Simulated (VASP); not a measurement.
# ScIr2 (Fd-3m) in VASP: further runs

The runs below take ScIr2 through single point, with r2SCAN.

Everything below comes from runs of VASP 6.6.1. Logs are shortened: lines on timing, memory, paths and dates and some standing lists are left out, and cuts for length are marked.

## Step 1: The cell of the first run

Symmetry: Fd-3m, No. 227, cubic system. The conventional cell has a = 7.359 Å, b = 7.359 Å, c = 7.359 Å, α = 90.00°, β = 90.00°, γ = 90.00°. Within 4.0 Å of Sc (site symmetry -43m) lie 12 Ir at 3.05 Å and 4 Sc at 3.19 Å. Ir (site symmetry -3m) has 6 Ir at 2.60 Å and 6 Sc at 3.05 Å within 3.4 Å.

## Step 2: Single point, r2SCAN

POSCAR

```
ScIr2
1.0
    0.0000000000      3.6794682984      3.6794682984
    3.6794682984      0.0000000000      3.6794682984
    3.6794682984      3.6794682984      0.0000000000
Sc Ir
2 4
Direct
    0.5000000000      0.5000000000      0.5000000000
    0.7500000000      0.7500000000      0.7500000000
    0.1250000000      0.1250000000      0.1250000000
    0.6250000000      0.1250000000      0.1250000000
    0.1250000000      0.1250000000      0.6250000000
    0.1250000000      0.6250000000      0.1250000000
```

INCAR.step1

```
SYSTEM = ScIr2
PREC     = Accurate       ! precision mode
ENCUT    = 520            ! plane-wave cutoff, eV
ISMEAR   = 0              ! smearing method
SIGMA    = 0.1            ! smearing width, eV
LREAL    = .False.        ! projectors in reciprocal space
LASPH    = .True.         ! aspherical terms in the spheres
NELM     = 100            ! most SCF steps
NBANDS   = 38             ! bands
GGA      = PE             ! functional
ALGO     = Normal         ! electronic algorithm
EDIFF    = 1E-4           ! SCF threshold, eV
LWAVE    = .True.         ! write WAVECAR
LCHARG   = .False.        ! write CHGCAR
```

INCAR.step2

```
SYSTEM = ScIr2
PREC     = Accurate       ! precision mode
ENCUT    = 520            ! plane-wave cutoff, eV
EDIFF    = 1E-6           ! SCF threshold, eV
ISMEAR   = 0              ! smearing method
SIGMA    = 0.1            ! smearing width, eV
LREAL    = .False.        ! projectors in reciprocal space
LASPH    = .True.         ! aspherical terms in the spheres
NELM     = 100            ! most SCF steps
ALGO     = Normal         ! electronic algorithm
ISIF     = 2              ! what is computed and relaxed
LWAVE    = .False.        ! write WAVECAR
LCHARG   = .False.        ! write CHGCAR
METAGGA  = R2SCAN         ! meta-GGA
LMIXTAU  = .True.       
NBANDS   = 38             ! bands
ISTART   = 1
```

KPOINTS

```
Automatic mesh
0
Gamma
  8 8 8
  0 0 0
```

Potentials or basis: VASP PAW PBE potentials, release 64 (Sc_sv, Ir).

Started as:

```
> cat potpaw_PBE.64/Sc_sv/POTCAR potpaw_PBE.64/Ir/POTCAR > POTCAR
> cp INCAR.step1 INCAR
> mpirun -np 1 vasp_std > vasp.out
> cp INCAR.step2 INCAR
> mpirun -np 1 vasp_std > vasp.out
```

OUTCAR:

```text
SYSTEM = ScIr2
   PREC = Accurate
   ENCUT = 520
   EDIFF = 1E-6
   ISMEAR = 0
   LREAL = .False.
   LASPH = .True.
   NELM = 100
   ISIF = 2
   METAGGA = R2SCAN
   ISTART = 1

 ion  position               nearest neighbor table
   1  0.500  0.500  0.500-   3 3.05   5 3.05   3 3.05   5 3.05   4 3.05   6 3.05   4 3.05   6 3.05
                             6 3.05   3 3.05   5 3.05   4 3.05   2 3.19   2 3.19   2 3.19   2 3.19
   2  0.750  0.750  0.750-   4 3.05   6 3.05   4 3.05   6 3.05   3 3.05   5 3.05   3 3.05   5 3.05
                             3 3.05   5 3.05   4 3.05   6 3.05   1 3.19   1 3.19   1 3.19   1 3.19
   3  0.125  0.125  0.125-   4 2.60   5 2.60   6 2.60   5 2.60   6 2.60   4 2.60   1 3.05   2 3.05
                             1 3.05   2 3.05   1 3.05   2 3.05
   4  0.625  0.125  0.125-   3 2.60   5 2.60   6 2.60   3 2.60   5 2.60   6 2.60   2 3.05   2 3.05
                             1 3.05   1 3.05   2 3.05   1 3.05
   5  0.125  0.125  0.625-   3 2.60   3 2.60   4 2.60   6 2.60   6 2.60   4 2.60   1 3.05   2 3.05
                             1 3.05   2 3.05   1 3.05   2 3.05
   6  0.125  0.625  0.125-   3 2.60   5 2.60   3 2.60   4 2.60   5 2.60   4 2.60   2 3.05   2 3.05
                             1 3.05   1 3.05   1 3.05   2 3.05

  LATTYP: Found a face centered cubic cell.
 ALAT       =     7.3589365968

  Lattice vectors:

 A1 = (   0.0000000000,   3.6794682984,   3.6794682984)
 A2 = (   3.6794682984,   0.0000000000,   3.6794682984)
 A3 = (   3.6794682984,   3.6794682984,   0.0000000000)

Analysis of symmetry for initial positions (statically):
=====================================================================
 Subroutine PRICEL returns:
 Original cell was already a primitive cell.

 Routine SETGRP: Setting up the symmetry group for a
 face centered cubic supercell.

 Subroutine GETGRP returns: Found 48 space group operations
 (whereof 24 operations were pure point group operations)
 out of a pool of 48 trial point group operations.

The static configuration has the point symmetry T_d .
 The point group associated with its full space group is O_h .

Analysis of symmetry for dynamics (positions and initial velocities):
=====================================================================
 Subroutine PRICEL returns:
 Original cell was already a primitive cell.

 Routine SETGRP: Setting up the symmetry group for a
 face centered cubic supercell.

 Subroutine GETGRP returns: Found 48 space group operations
 (whereof 24 operations were pure point group operations)
 out of a pool of 48 trial point group operations.

The dynamic configuration has the point symmetry T_d .
[... 113 lines left out ...]
   NFREE  =      0    steps in history (QN), initial steepest desc. (CG)
   ISIF   =      2    stress and relaxation
   ISYM   =      2    0-nonsym 1-usesym 2-fastsym
   POTIM  = 0.5000    time-step for ionic-motion
   TEBEG  =    0.0;   TEEND  =   0.0 temperature during run
   PSTRESS=    0.0 pullay stress
   NELECT =      58.0000    total number of electrons
   NUPDOWN=      -1.0000    fix difference up-down
   EMIN   =  10.00;   EMAX   =-10.00  energy-range for DOS
   EFERMI =   0.00;   METHOD = LEGACY
   ISMEAR =     0;   SIGMA  =   0.10  broadening in eV -4-tet -1-fermi 0-gaus
   EFERMI_NEDOS =   21; number of points for ismear=-14 and -15
   IALGO  =     38    algorithm
   IMIX   =      4    mixing-type and parameters
     AMIX     =   0.40;   BMIX     =  1.00
     AMIX_MAG =   1.60;   BMIX_MAG =  1.00
  volume/ion in A,a.u.               =      16.60       112.05
  Fermi-wavevector in a.u.,A,eV,Ry     =   1.366960  2.583180 25.423565  1.868579
  Thomas-Fermi vector in A             =   2.493055
   LORBIT       =      0    0 simple, 1 ext, 2 COOP (PROOUT), +10 PAW based schemes
   METAGGA = R2SCAN    functional components
   LHFCALC =     F    Hartree Fock is set to
   AEXX    =    0.0000 exact exchange contribution
   IVDW    =     0    specifies the selected vdW correction
   LEPSILON=     F    determine dielectric tensor
   LRPA    =     F    only Hartree local field effects (RPA)
 non-spin polarized calculation
 Gauss-broadening in eV      SIGMA  =   0.10
  energy-cutoff  :      520.00
  volume of cell :       99.63
 maximum number of plane-waves:      2733
   NGX = 19   NGY = 19   NGZ = 19

 number of electron      58.0000004 magnetization

 Free energy of the ion-electron system (eV)
  ---------------------------------------------------
  ext. energy  EPLUGINS =         0.00000000
  ---------------------------------------------------
  free energy    TOTEN  =      -237.17560563 eV

  energy without entropy =     -237.15815515  energy(sigma->0) =     -237.16688039

 E-fermi :   7.5546     XC(G=0): -13.5124

 val. band max:        7.5515665323   @ k =   0.1250   0.1250   0.0000
 cond. band min:       7.5616496101   @ k =   0.2500   0.2500   0.0000
 fundamental gap:      0.0100830777
 Fermi energy:         7.5546394913

 k-point     1 :       0.0000    0.0000    0.0000
  band No.  band energies     occupation
      1     -44.3934      2.00000
      2     -44.3414      2.00000
      3     -22.0921      2.00000
      4     -22.0921      2.00000
      5     -22.0921      2.00000
      6     -21.9553      2.00000
[... 973 lines left out ...]
     37      10.2189      0.00000
     38      10.4233      0.00000

 [... further k-points ...]

------------------------ aborting loop because EDIFF is reached ----------------------------------------

  FORCE on cell =-STRESS in cart. coord.  units (eV):
  Direction    XX          YY          ZZ          XY          YZ          ZX
  --------------------------------------------------------------------------------------
  -------------------------------------------------------------------------------------
  Total        0.8567051      0.8567051      0.8567051      0.0000000     -0.0000000      0.0000000
  in kB       13.7770663     13.7770663     13.7770663      0.0000000     -0.0000000      0.0000000
  external PRESSURE =      13.7770663 kB  Pullay stress =       0.0000000 kB

 VOLUME and BASIS-vectors are now :
 -----------------------------------------------------------------------------
  energy-cutoff  :      520.00
  volume of cell :       99.63
      direct lattice vectors                 reciprocal lattice vectors
     0.000000000  3.679468298  3.679468298    -0.135889199  0.135889199  0.135889199
     3.679468298  0.000000000  3.679468298     0.135889199 -0.135889199  0.135889199
     3.679468298  3.679468298  0.000000000     0.135889199  0.135889199 -0.135889199

 POSITION                                       TOTAL-FORCE (eV/Angst)
 -----------------------------------------------------------------------------------
      3.67947      3.67947      3.67947         0.000000      0.000000      0.000000
      5.51920      5.51920      5.51920        -0.000000     -0.000000     -0.000000
      0.91987      0.91987      0.91987         0.000000      0.000000      0.000000
      0.91987      2.75960      2.75960         0.000000      0.000000      0.000000
      2.75960      2.75960      0.91987         0.000000      0.000000      0.000000
      2.75960      0.91987      2.75960         0.000000      0.000000      0.000000
 -----------------------------------------------------------------------------------
    total drift:                               -0.000000     -0.000000      0.000000

  FREE ENERGIE OF THE ION-ELECTRON SYSTEM (eV)
  ---------------------------------------------------
  free  energy   TOTEN  =      -237.1756056324 eV

  energy  without entropy=     -237.1581551456  energy(sigma->0) =     -237.16688039
```

OUTCAR.step1:

```text
SYSTEM = ScIr2
   PREC = Accurate
   ENCUT = 520
   ISMEAR = 0
   LREAL = .False.
   LASPH = .True.
[... 1228 lines left out ...]
      0.91987      2.75960      2.75960        -0.000000      0.000000     -0.000000
      2.75960      2.75960      0.91987        -0.000000      0.000000     -0.000000
      2.75960      0.91987      2.75960        -0.000000      0.000000     -0.000000
 -----------------------------------------------------------------------------------
    total drift:                               -0.000000     -0.000000      0.000000

  FREE ENERGIE OF THE ION-ELECTRON SYSTEM (eV)
  ---------------------------------------------------
  free  energy   TOTEN  =       -52.3776267812 eV

  energy  without entropy=      -52.3601262026  energy(sigma->0) =      -52.36887649
```

Wall time 3.6 min (1 thread of Intel Xeon 6975P-C (Granite Rapids), shared host); peak memory 0.31 GiB.

Results:

* Free energy: -237.1756 eV
* Pressure: 1.4 GPa
* Band gap on the k mesh: zero (bands 29 and 30 overlap by 0.66 eV)

Caveat: the PAW data sets were made with another functional, which shifts forces and pressure a little; spin-orbit coupling is left out, which moves the levels of the heavy elements.

## Step 3: Single point, r2SCAN

POSCAR is that of step 2.

INCAR.step1

```
PREC = Accurate
ENCUT = 520
ISMEAR = 0
SIGMA = 0.1
LREAL = F
LASPH = T
NELM = 60
NBANDS = 38
GGA = PE
ALGO = Normal
EDIFF = 1E-4
LWAVE = T
LCHARG = F
```

INCAR.step2

```
PREC = Accurate
ENCUT = 520
EDIFF = 1E-6
ISMEAR = 0
SIGMA = 0.1
LREAL = F
LASPH = T
NELM = 60
ALGO = Normal
ISIF = 2
LWAVE = F
LCHARG = F
METAGGA = R2SCAN
LMIXTAU = T
NBANDS = 38
ISTART = 1
```

KPOINTS

```
Automatic mesh
0
Gamma
  8 8 8
```

Potentials or basis: VASP PAW PBE potentials, release 64 (Sc_sv, Ir).

Started as:

```
> cat potpaw_PBE.64/Sc_sv/POTCAR potpaw_PBE.64/Ir/POTCAR > POTCAR
> cp INCAR.step1 INCAR
> mpirun -np 1 vasp_std > vasp.out
> cp INCAR.step2 INCAR
> mpirun -np 1 vasp_std > vasp.out
```

Run time: 3.7 min. Hardware: 1 thread of Intel Xeon 6975P-C (Granite Rapids), shared host; peak memory 0.31 GiB.

The run converged. Its results:

- Free energy: -237.1756 eV
- Pressure: 1.4 GPa
- Band gap on the k mesh: zero (bands 29 and 30 overlap by 0.66 eV)

Levels at points of the mesh, in eV from the Fermi level:
```
           k point  band 26  band 27  band 28  band 29  band 30  band 31  band 32  band 33
(0.00, 0.00, 0.00)    -0.64    -0.55    -0.55    -0.32    -0.32    -0.32     1.35     2.21
(0.50, 0.00, 0.00)    -0.84    -0.78    -0.29    -0.29     0.94     0.94     1.12     1.16
(0.50, 0.50, 0.00)    -2.74    -0.66    -0.66    -0.54    -0.54     0.55     0.55     2.04
```

Caveat: the PAW data sets were made with another functional, which shifts forces and pressure a little; spin-orbit coupling is left out, which moves the levels of the heavy elements.
